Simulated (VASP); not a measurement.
# BaWO4 (I4_1/a) in VASP: single point with PBEsol

Aim: the single point of BaWO4 with PBEsol.

All numbers are computed with VASP 6.6.1; they aren't measurements. Logs are shortened: lines on timing, memory, paths and dates and some standing lists are left out, and cuts for length are marked.

### Step 1. The cell of the first run

It takes space group I4_1/a (No. 88, tetragonal). The conventional cell has a = 5.562 Å, b = 5.562 Å, c = 12.369 Å, α = 90.00°, β = 90.00°, γ = 90.00°. Within 3.5 Å of Ba (site symmetry -4) lie 8 O at 2.68 to 2.72 Å. Within 2.4 Å of W (site symmetry -4) lie 4 O at 1.79 Å. Within 2.4 Å of O (site symmetry 1) lie 1 W at 1.79 Å.

### Step 2. Single point, PBEsol (15.95 Å³/atom)

The input, INCAR:

```
SYSTEM = BaWO4
PREC = Accurate
ENCUT = 520
EDIFF = 1E-6
ISMEAR = 0
SIGMA = 0.02
LREAL = .False.
LASPH = .True.
NELM = 60
ALGO = Normal
ISIF = 2
LWAVE = .False.
LCHARG = .False.
GGA = PS
NBANDS = 60
```

The input, KPOINTS:

```
Automatic mesh
0
Gamma
  6 6 6
  0 0 0
```

The input, POSCAR:

```
BaWO4
1.0
   -2.7812036384      2.7812036384      6.1847476934
    2.7812036384     -2.7812036384      6.1847476934
    2.7812036384      2.7812036384     -6.1847476934
Ba W O
2 2 8
Direct
    0.2500000000      0.7500000000      0.5000000000
    0.5000000000      0.5000000000      0.0000000000
    0.7500000000      0.2500000000      0.5000000000
    0.0000000000      0.0000000000      0.0000000000
    0.1498547421      0.0520621458      0.3633194007
    0.6887427450      0.7865353413      0.6366805993
    0.0612572550      0.4634646587      0.8633194007
    0.5365353413      0.3998547421      0.5977925963
    0.2134646587      0.8501452579      0.9022074037
    0.9479378542      0.3112572550      0.0977925963
    0.8020621458      0.9387427450      0.4022074037
    0.6001452579      0.1979378542      0.1366805993
```

Potentials or basis: VASP PAW PBE potentials, release 64 (Ba_sv, W_sv, O).

Run with:

```console
$ cat potpaw_PBE.64/Ba_sv/POTCAR potpaw_PBE.64/W_sv/POTCAR potpaw_PBE.64/O/POTCAR > POTCAR
$ mpirun -np 1 vasp_std > vasp.out
```

OUTCAR:

```text
SYSTEM = BaWO4
   PREC = Accurate
   ENCUT = 520
   EDIFF = 1E-6
   ISMEAR = 0
   LREAL = .False.
   LASPH = .True.
   NELM = 60
   ISIF = 2
   GGA = PS

 ion  position               nearest neighbor table
   1  0.250  0.750  0.500-   6 2.68   9 2.68  10 2.68   5 2.68  11 2.72   8 2.72  12 2.72   7 2.72
                             3 3.93   3 3.93   3 3.93   3 3.93   2 4.16   2 4.16   2 4.16   2 4.16
   2  0.500  0.500  0.000-   7 2.68   8 2.68  11 2.68  12 2.68  10 2.72   9 2.72   5 2.72   6 2.72
                             4 3.93   4 3.93   4 3.93   4 3.93   1 4.16   1 4.16   1 4.16   1 4.16
   3  0.750  0.250  0.500-  12 1.79  11 1.79   8 1.79   7 1.79   1 3.93   1 3.93   1 3.93   1 3.93

   4  0.000  0.000  0.000-   5 1.79  10 1.79   9 1.79   6 1.79   2 3.93   2 3.93   2 3.93   2 3.93

   5  0.150  0.052  0.363-   4 1.79   1 2.68   2 2.72
   6  0.689  0.787  0.637-   4 1.79   1 2.68   2 2.72
   7  0.061  0.463  0.863-   3 1.79   2 2.68   1 2.72
   8  0.537  0.400  0.598-   3 1.79   2 2.68   1 2.72
   9  0.213  0.850  0.902-   4 1.79   1 2.68   2 2.72
  10  0.948  0.311  0.098-   4 1.79   1 2.68   2 2.72
  11  0.802  0.939  0.402-   3 1.79   2 2.68   1 2.72
  12  0.600  0.198  0.137-   3 1.79   2 2.68   1 2.72

  LATTYP: Found a body centered tetragonal cell.
 ALAT       =     5.5624072768
 C/A-ratio  =     2.2237665765

  Lattice vectors:

 A1 = (  -2.7812036384,   2.7812036384,   6.1847476934)
 A2 = (   2.7812036384,  -2.7812036384,   6.1847476934)
 A3 = (   2.7812036384,   2.7812036384,  -6.1847476934)

Analysis of symmetry for initial positions (statically):
=====================================================================
 Subroutine PRICEL returns:
 Original cell was already a primitive cell.

 Routine SETGRP: Setting up the symmetry group for a
 body centered tetragonal supercell.

 Subroutine GETGRP returns: Found  8 space group operations
 (whereof  4 operations were pure point group operations)
 out of a pool of 16 trial point group operations.

The static configuration has the point symmetry S_4 .
 The point group associated with its full space group is C_4h.

Analysis of symmetry for dynamics (positions and initial velocities):
=====================================================================
[... 138 lines left out ...]
   ISYM   =      2    0-nonsym 1-usesym 2-fastsym
   POTIM  = 0.5000    time-step for ionic-motion
   TEBEG  =    0.0;   TEEND  =   0.0 temperature during run
   PSTRESS=    0.0 pullay stress
   NELECT =      96.0000    total number of electrons
   NUPDOWN=      -1.0000    fix difference up-down
   EMIN   =  10.00;   EMAX   =-10.00  energy-range for DOS
   EFERMI =   0.00;   METHOD = LEGACY
   ISMEAR =     0;   SIGMA  =   0.02  broadening in eV -4-tet -1-fermi 0-gaus
   EFERMI_NEDOS =   21; number of points for ismear=-14 and -15
   IALGO  =     38    algorithm
   IMIX   =      4    mixing-type and parameters
     AMIX     =   0.40;   BMIX     =  1.00
     AMIX_MAG =   1.60;   BMIX_MAG =  1.00
  volume/ion in A,a.u.               =      15.95       107.61
  Fermi-wavevector in a.u.,A,eV,Ry     =   1.300817  2.458187 23.022741  1.692124
  Thomas-Fermi vector in A             =   2.431991
   LORBIT       =      0    0 simple, 1 ext, 2 COOP (PROOUT), +10 PAW based schemes
   GGA     = PS    functional components
   LHFCALC =     F    Hartree Fock is set to
   AEXX    =    0.0000 exact exchange contribution
   IVDW    =     0    specifies the selected vdW correction
   LEPSILON=     F    determine dielectric tensor
   LRPA    =     F    only Hartree local field effects (RPA)
 non-spin polarized calculation
 Gauss-broadening in eV      SIGMA  =   0.02
  energy-cutoff  :      520.00
  volume of cell :      191.36
 maximum number of plane-waves:      5178
 NGX is ok and might be reduce to    56
   NGX = 27   NGY = 27   NGZ = 27

 number of electron      96.0000003 magnetization

 Free energy of the ion-electron system (eV)
  ---------------------------------------------------
  ext. energy  EPLUGINS =         0.00000000
  ---------------------------------------------------
  free energy    TOTEN  =      -105.03319699 eV

  energy without entropy =     -105.03319699  energy(sigma->0) =     -105.03319699

 E-fermi :   1.0375     XC(G=0): -10.1139

 val. band max:        0.9269677809   @ k =   0.0000   0.0000   0.0000
 cond. band min:       5.6016725133   @ k =   0.5000   0.5000   0.5000
 fundamental gap:      4.6747047324
 Fermi energy:         1.0374765213

 k-point     1 :       0.0000    0.0000    0.0000
  band No.  band energies     occupation
      1     -72.2144      2.00000
      2     -72.2142      2.00000
      3     -36.6797      2.00000
      4     -36.6797      2.00000
      5     -36.6773      2.00000
      6     -36.6773      2.00000
[... 1501 lines left out ...]
     59       8.2987      0.00000
     60       8.4410      0.00000

 [... further k-points ...]

------------------------ aborting loop because EDIFF is reached ----------------------------------------

  FORCE on cell =-STRESS in cart. coord.  units (eV):
  Direction    XX          YY          ZZ          XY          YZ          ZX
  --------------------------------------------------------------------------------------
  -------------------------------------------------------------------------------------
  Total        5.3082810      5.3082810      5.3694775      0.0000001      0.0000000      0.0000000
  in kB       44.4443881     44.4443881     44.9567652      0.0000007      0.0000000      0.0000000
  external PRESSURE =      44.6151804 kB  Pullay stress =       0.0000000 kB

 VOLUME and BASIS-vectors are now :
 -----------------------------------------------------------------------------
  energy-cutoff  :      520.00
  volume of cell :      191.36
      direct lattice vectors                 reciprocal lattice vectors
    -2.781203638  2.781203638  6.184747693     0.000000000  0.179778278  0.080844042
     2.781203638 -2.781203638  6.184747693     0.179778278  0.000000000  0.080844042
     2.781203638  2.781203638 -6.184747693     0.179778278  0.179778278  0.000000000

 POSITION                                       TOTAL-FORCE (eV/Angst)
 -----------------------------------------------------------------------------------
      2.78120      0.00000      3.09237        -0.000000      0.000000      0.000000
      0.00000      0.00000      6.18475        -0.000000      0.000000      0.000000
      0.00000      2.78120      3.09237        -0.000000      0.000000      0.000000
      0.00000      0.00000      0.00000        -0.000000      0.000000      0.000000
      0.73848      1.28245     -0.99823         0.153413      0.229125     -0.200108
      2.04272      1.49876      5.18651        -0.153413     -0.229125     -0.200108
      3.51969      1.28245     -2.09414         0.153413      0.229125      0.200108
      1.28245      2.04272      2.09414         0.229125     -0.153413     -0.200108
      4.27996      0.73848      0.99823        -0.229125      0.153413      0.200108
     -1.49876      2.04272      7.18298         0.229125     -0.153413      0.200108
      1.49876      0.73848      8.27889        -0.229125      0.153413     -0.200108
     -0.73848      1.49876      4.09061        -0.153413     -0.229125      0.200108
 -----------------------------------------------------------------------------------
    total drift:                               -0.000000      0.000000      0.000000

  FREE ENERGIE OF THE ION-ELECTRON SYSTEM (eV)
  ---------------------------------------------------
  free  energy   TOTEN  =      -105.0331969894 eV

  energy  without entropy=     -105.0331969894  energy(sigma->0) =     -105.03319699
```

stdout:

```text
POSCAR found type information on POSCAR BaW O
 POSCAR found :  3 types and      12 ions
 scaLAPACK will be used
 -----------------------------------------------------------------------------
|                                                                             |
|                                                                             |
|     You enforced a specific xc type in the INCAR file but a different       |
|     I HOPE YOU KNOW WHAT YOU ARE DOING!                                     |
|                                                                             |
 -----------------------------------------------------------------------------

 LDA part: xc-table for (Slater+PW92), standard interpolation
 POSCAR, INCAR and KPOINTS ok, starting setup
 FFT: planning ... GRIDC
 FFT: planning ... GRID_SOFT
 FFT: planning ... GRID
 WAVECAR not read
 entering main loop
```

Run time: 15 min. Hardware: 1 thread of Intel Xeon (Emerald Rapids), shared host; peak memory 0.64 GiB.

What came out:

```
Free energy            : -105.0332 eV
Pressure               : 4.5 GPa
Largest force          : 0.341 eV/Å
Band gap on the k mesh : 4.67 eV (least direct gap 4.74 eV)
```

Forces on the atoms (eV/Å):
```
Ba   0.000  0.000  0.000
Ba   0.000  0.000  0.000
W    0.000  0.000  0.000
W    0.000  0.000  0.000
O    0.153  0.229 -0.200
O   -0.153 -0.229 -0.200
O    0.153  0.229  0.200
O    0.229 -0.153 -0.200
O   -0.229  0.153  0.200
O    0.229 -0.153  0.200
O   -0.229  0.153 -0.200
O   -0.153 -0.229  0.200
```

Caveat: the cell stands under pressure; the PAW data sets were made with another functional, which shifts forces and pressure a little; spin-orbit coupling is left out, which moves the levels of the heavy elements. A k mesh can miss the band edges.
